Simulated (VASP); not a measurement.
# AuS (P6_3mc) in VASP: notebook

Runs on AuS. Level: PBEsol. Tasks: single point.

Everything below comes from runs of VASP 6.6.1. Logs are shortened: lines on timing, memory, paths and dates and some standing lists are left out, and cuts for length are marked.

### 1 The cell of the first run

It takes space group P6_3mc (No. 186, hexagonal). Conventional cell: a = 3.933 Å, b = 3.933 Å, c = 6.818 Å, α = 90.00°, β = 90.00°, γ = 120.00°. S (site symmetry 3m) has 4 Au at 2.42 to 2.48 Å within 3.2 Å. Au (site symmetry 3m) has 4 S at 2.42 to 2.48 Å within 3.2 Å.

### 2 Single point, PBEsol

Contents of INCAR:

```
SYSTEM = AuS
ALGO     = Normal         ! electronic algorithm
EDIFF    = 1E-6           ! SCF threshold, eV
ENCUT    = 520            ! plane-wave cutoff, eV
GGA      = PS             ! functional
ISIF     = 2              ! what is computed and relaxed
ISMEAR   = 1              ! smearing method
ISYM     = 0            
LASPH    = .True.         ! aspherical terms in the spheres
LCHARG   = .False.        ! write CHGCAR
LREAL    = .False.        ! projectors in reciprocal space
LWAVE    = .False.        ! write WAVECAR
NBANDS   = 25             ! bands
NELM     = 60             ! most SCF steps
PREC     = Accurate       ! precision mode
SIGMA    = 0.25           ! smearing width, eV
```

Contents of KPOINTS:

```
Automatic mesh
0
Gamma
  5 5 3
  0.5 0.5 0.5
```

Contents of POSCAR:

```
AuS
1.0
    3.9331160000      0.0000000000      0.0000000000
   -1.9665580000      3.4061790000      0.0000000000
    0.0000000000      0.0000000000      6.8181750000
S Au
2 2
Direct
    0.3333333333      0.6666666667      0.3646850000
    0.6666666667      0.3333333333      0.8646850000
    0.3333333333      0.6666666667      0.0103140000
    0.6666666667      0.3333333333      0.5103140000
```

Potentials or basis: VASP PAW PBE potentials, release 64 (S, Au).

On the command line:

```sh
$ cat potpaw_PBE.64/S/POTCAR potpaw_PBE.64/Au/POTCAR > POTCAR
$ mpirun -np 1 vasp_std > vasp.out
```

OUTCAR:

```text
SYSTEM = AuS
   EDIFF = 1E-6
   ENCUT = 520
   GGA = PS
   ISIF = 2
   ISMEAR = 1
   ISYM = 0
   LASPH = .True.
   LREAL = .False.
   NELM = 60
   PREC = Accurate

 ion  position               nearest neighbor table
   1  0.333  0.667  0.365-   3 2.42   4 2.48   4 2.48   4 2.48
   2  0.667  0.333  0.865-   4 2.42   3 2.48   3 2.48   3 2.48
   3  0.333  0.667  0.010-   1 2.42   2 2.48   2 2.48   2 2.48
   4  0.667  0.333  0.510-   2 2.42   1 2.48   1 2.48   1 2.48

IMPORTANT INFORMATION: All symmetrisations will be switched off!
NOSYMM: (Re-)initialisation of all symmetry stuff for point group C_1.

----------------------------------------------------------------------------------------

                                     Primitive cell

  volume of cell :      91.3424

  direct lattice vectors                    reciprocal lattice vectors
     3.933116000  0.000000000  0.000000000     0.254251337  0.146792051  0.000000000
    -1.966558000  3.406179000  0.000000000     0.000000000  0.293584101  0.000000000
     0.000000000  0.000000000  6.818175000     0.000000000  0.000000000  0.146666813

  length of vectors
     3.933116000  3.933116544  6.818175000     0.293584142  0.293584101  0.146666813

  position of ions in fractional coordinates (direct lattice)
     0.333333333  0.666666667  0.364685000
     0.666666667  0.333333333  0.864685000
     0.333333333  0.666666667  0.010314000
     0.666666667  0.333333333  0.510314000

  ion indices of the primitive-cell ions
   primitive index   ion index
                 1           1
                 2           2
                 3           3
                 4           4

----------------------------------------------------------------------------------------

 KPOINTS: Automatic mesh

Automatic generation of k-mesh.
 Grid dimensions read from file:
 generate k-points for:    5    5    3

 Generating k-lattice:

  Cartesian coordinates                     Fractional coordinates (reciprocal lattice)
     0.050850267  0.029358410  0.000000000     0.200000000  0.000000000  0.000000000
     0.000000000  0.058716820  0.000000000     0.000000000  0.200000000  0.000000000
     0.000000000  0.000000000  0.048888938     0.000000000  0.000000000  0.333333333

  Length of vectors
     0.058716828  0.058716820  0.048888938

[... 51 lines left out ...]
   ENCUT  =  520.0 eV  38.22 Ry    6.18 a.u.   7.31  7.31 12.68*2*pi/ulx,y,z
   NELM   =     60;   NELMIN=  2; NELMDL= -5     # of ELM steps
   EDIFF  = 0.1E-05   stopping-criterion for ELM
   LREAL  =      F    real-space projection
   EDIFFG = 0.1E-04   stopping-criterion for IOM
   NSW    =      0    number of steps for IOM
   IBRION =     -1    ionic relax: 0-MD 1-quasi-New 2-CG
   NFREE  =      0    steps in history (QN), initial steepest desc. (CG)
   ISIF   =      2    stress and relaxation
   ISYM   =      0    0-nonsym 1-usesym 2-fastsym
   POTIM  = 0.5000    time-step for ionic-motion
   TEBEG  =    0.0;   TEEND  =   0.0 temperature during run
   PSTRESS=    0.0 pullay stress
   NELECT =      34.0000    total number of electrons
   NUPDOWN=      -1.0000    fix difference up-down
   EMIN   =  10.00;   EMAX   =-10.00  energy-range for DOS
   EFERMI =   0.00;   METHOD = LEGACY
   ISMEAR =     1;   SIGMA  =   0.25  broadening in eV -4-tet -1-fermi 0-gaus
   EFERMI_NEDOS =   21; number of points for ismear=-14 and -15
   IALGO  =     38    algorithm
   IMIX   =      4    mixing-type and parameters
     AMIX     =   0.40;   BMIX     =  1.00
     AMIX_MAG =   1.60;   BMIX_MAG =  1.00
  volume/ion in A,a.u.               =      22.84       154.10
  Fermi-wavevector in a.u.,A,eV,Ry     =   1.177634  2.225406 18.868858  1.386822
  Thomas-Fermi vector in A             =   2.313977
   LORBIT       =      0    0 simple, 1 ext, 2 COOP (PROOUT), +10 PAW based schemes
   GGA     = PS    functional components
   LHFCALC =     F    Hartree Fock is set to
   AEXX    =    0.0000 exact exchange contribution
   IVDW    =     0    specifies the selected vdW correction
   LEPSILON=     F    determine dielectric tensor
   LRPA    =     F    only Hartree local field effects (RPA)
 non-spin polarized calculation
 Methfessel and Paxton  Order N= 1 SIGMA  =   0.25
  energy-cutoff  :      520.00
  volume of cell :       91.34
 maximum number of plane-waves:      2472
 NGX is ok and might be reduce to    30
   NGX = 15   NGY = 15   NGZ = 25

 number of electron      34.0000004 magnetization

 Free energy of the ion-electron system (eV)
  ---------------------------------------------------
  ext. energy  EPLUGINS =         0.00000000
  ---------------------------------------------------
  free energy    TOTEN  =       -15.75330862 eV

  energy without entropy =      -15.75080458  energy(sigma->0) =      -15.75247394

 E-fermi :   4.2513     XC(G=0): -10.0097

 val. band max:        4.1508079720   @ k =   0.3000   0.1000   0.1667
 cond. band min:       4.2762113443   @ k =   0.0000  -0.1000   0.1667
 fundamental gap:      0.1254033723
 Fermi energy:         4.2513389074

 k-point     1 :       0.1000    0.1000    0.1667
  band No.  band energies     occupation
      1      -9.2304      2.00000
      2      -8.7454      2.00000
      3      -1.5022      2.00000
      4      -1.4453      2.00000
      5      -1.2172      2.00000
      6      -1.0819      2.00000
[... 661 lines left out ...]
     24      12.7562      0.00000
     25      13.0548      0.00000

 [... further k-points ...]

------------------------ aborting loop because EDIFF is reached ----------------------------------------

  FORCE on cell =-STRESS in cart. coord.  units (eV):
  Direction    XX          YY          ZZ          XY          YZ          ZX
  --------------------------------------------------------------------------------------
  -------------------------------------------------------------------------------------
  Total       -2.5816120     -2.5816096     -3.5727124      0.0000004     -0.0000013     -0.0000059
  in kB      -45.2823746    -45.2823322    -62.6666201      0.0000065     -0.0000225     -0.0001033
  external PRESSURE =     -51.0771090 kB  Pullay stress =       0.0000000 kB

 VOLUME and BASIS-vectors are now :
 -----------------------------------------------------------------------------
  energy-cutoff  :      520.00
  volume of cell :       91.34
      direct lattice vectors                 reciprocal lattice vectors
     3.933116000  0.000000000  0.000000000     0.254251337  0.146792051  0.000000000
    -1.966558000  3.406179000  0.000000000     0.000000000  0.293584101  0.000000000
     0.000000000  0.000000000  6.818175000     0.000000000  0.000000000  0.146666813

 POSITION                                       TOTAL-FORCE (eV/Angst)
 -----------------------------------------------------------------------------------
     -0.00000      2.27079      2.48649         0.000001      0.000002     -0.072706
      1.96656      1.13539      5.89557        -0.000000      0.000000     -0.072632
     -0.00000      2.27079      0.07032        -0.000000     -0.000001      0.072634
      1.96656      1.13539      3.47941        -0.000000     -0.000001      0.072703
 -----------------------------------------------------------------------------------
    total drift:                               -0.000001      0.000001      0.000072

  FREE ENERGIE OF THE ION-ELECTRON SYSTEM (eV)
  ---------------------------------------------------
  free  energy   TOTEN  =       -15.7533086201 eV

  energy  without entropy=      -15.7508045822  energy(sigma->0) =      -15.75247394
```

stdout:

```text
POSCAR found type information on POSCAR S Au
 POSCAR found :  2 types and       4 ions
 scaLAPACK will be used
 -----------------------------------------------------------------------------
|                                                                             |
|                                                                             |
|     You enforced a specific xc type in the INCAR file but a different       |
|     I HOPE YOU KNOW WHAT YOU ARE DOING!                                     |
|                                                                             |
 -----------------------------------------------------------------------------

 LDA part: xc-table for (Slater+PW92), standard interpolation
 POSCAR, INCAR and KPOINTS ok, starting setup
 FFT: planning ... GRIDC
 FFT: planning ... GRID_SOFT
 FFT: planning ... GRID
 WAVECAR not read
 entering main loop
```

Run time: 1.9 min. Hardware: 1 thread of Intel Xeon 6975P-C (Granite Rapids), shared host; peak memory 0.36 GiB.

What came out:

```yaml
Free_energy: -15.7533 eV
Pressure: -5.1 GPa
Largest_force: 0.073 eV/Å
Band_gap_on_the_k_mesh: zero (bands 17 and 18 overlap by 1.55 eV)
```

Forces on the atoms (eV/Å):
```
S    0.000  0.000 -0.073
S    0.000  0.000 -0.073
Au   0.000  0.000  0.073
Au   0.000  0.000  0.073
```

Levels at points of the mesh, in eV from the Fermi level:
```
           k point  band 14  band 15  band 16  band 17  band 18  band 19  band 20  band 21
(0.50, 0.50, 0.50)    -3.13    -0.97    -0.97    -0.60    -0.60     3.39     3.39     6.11
(0.50, 0.00, 0.50)    -3.13    -0.97    -0.97    -0.60    -0.60     3.39     3.39     6.11
(0.00, 0.50, 0.50)    -3.13    -0.97    -0.97    -0.60    -0.60     3.39     3.39     6.11
```

Caveat: the k points lie up to 0.37 Å⁻¹ apart, too coarse for converged energies and pressures of a metal; the PAW data sets were made with another functional, which shifts forces and pressure a little; spin-orbit coupling is left out, which moves the levels of the heavy elements.

### 3 Single point, PBEsol

Contents of INCAR:

```
PREC     = Accurate       # precision mode
ENCUT    = 520            # plane-wave cutoff, eV
EDIFF    = 1E-6           # SCF threshold, eV
ISMEAR   = 1              # smearing method
SIGMA    = 0.15           # smearing width, eV
LREAL    = F              # projectors in reciprocal space
LASPH    = T              # aspherical terms in the spheres
NELM     = 80             # most SCF steps
ALGO     = Normal         # electronic algorithm
ISIF     = 2              # what is computed and relaxed
LWAVE    = F              # write WAVECAR
LCHARG   = T              # write CHGCAR
GGA      = PS             # functional
LELF     = T              # ELF
LVHAR    = T            
ISYM     = 0            
NBANDS   = 25             # bands
```

KPOINTS is that of step 2.

POSCAR is that of step 2.

Potentials or basis: VASP PAW PBE potentials, release 64 (S, Au).

On the command line:

```sh
$ cat potpaw_PBE.64/S/POTCAR potpaw_PBE.64/Au/POTCAR > POTCAR
$ mpirun -np 1 vasp_std > vasp.out
```

It took 2.4 min on 1 thread of Intel Xeon 6975P-C (Granite Rapids), shared host; peak memory 0.36 GiB.

The run converged. Its results:

```
Free energy            : -15.7536 eV
Pressure               : -5.2 GPa
Largest force          : 0.097 eV/Å
Band gap on the k mesh : zero (bands 17 and 18 overlap by 1.55 eV)
```

Forces in eV/Å, atoms in the order of the input:
```
S    0.000  0.000 -0.097
S    0.000  0.000 -0.097
Au   0.000  0.000  0.097
Au   0.000  0.000  0.097
```

Stress tensor (GPa, compression positive):
```
-4.52  0.00  0.00
 0.00 -4.52  0.00
 0.00  0.00 -6.45
```

Levels at points of the mesh, in eV from the Fermi level:
```
           k point  band 15  band 16  band 17  band 18  band 19  band 20
(0.50, 0.50, 0.50)    -0.95    -0.95    -0.58    -0.58     3.41     3.41
(0.50, 0.00, 0.50)    -0.95    -0.95    -0.58    -0.58     3.41     3.41
(0.00, 0.50, 0.50)    -0.95    -0.95    -0.58    -0.58     3.41     3.41
```

Caveat: the k points lie up to 0.37 Å⁻¹ apart, too coarse for converged energies and pressures of a metal; the PAW data sets were made with another functional, which shifts forces and pressure a little; spin-orbit coupling is left out, which moves the levels of the heavy elements.

The gap in the log of VASP goes by the Fermi energy; the results here count the filled bands.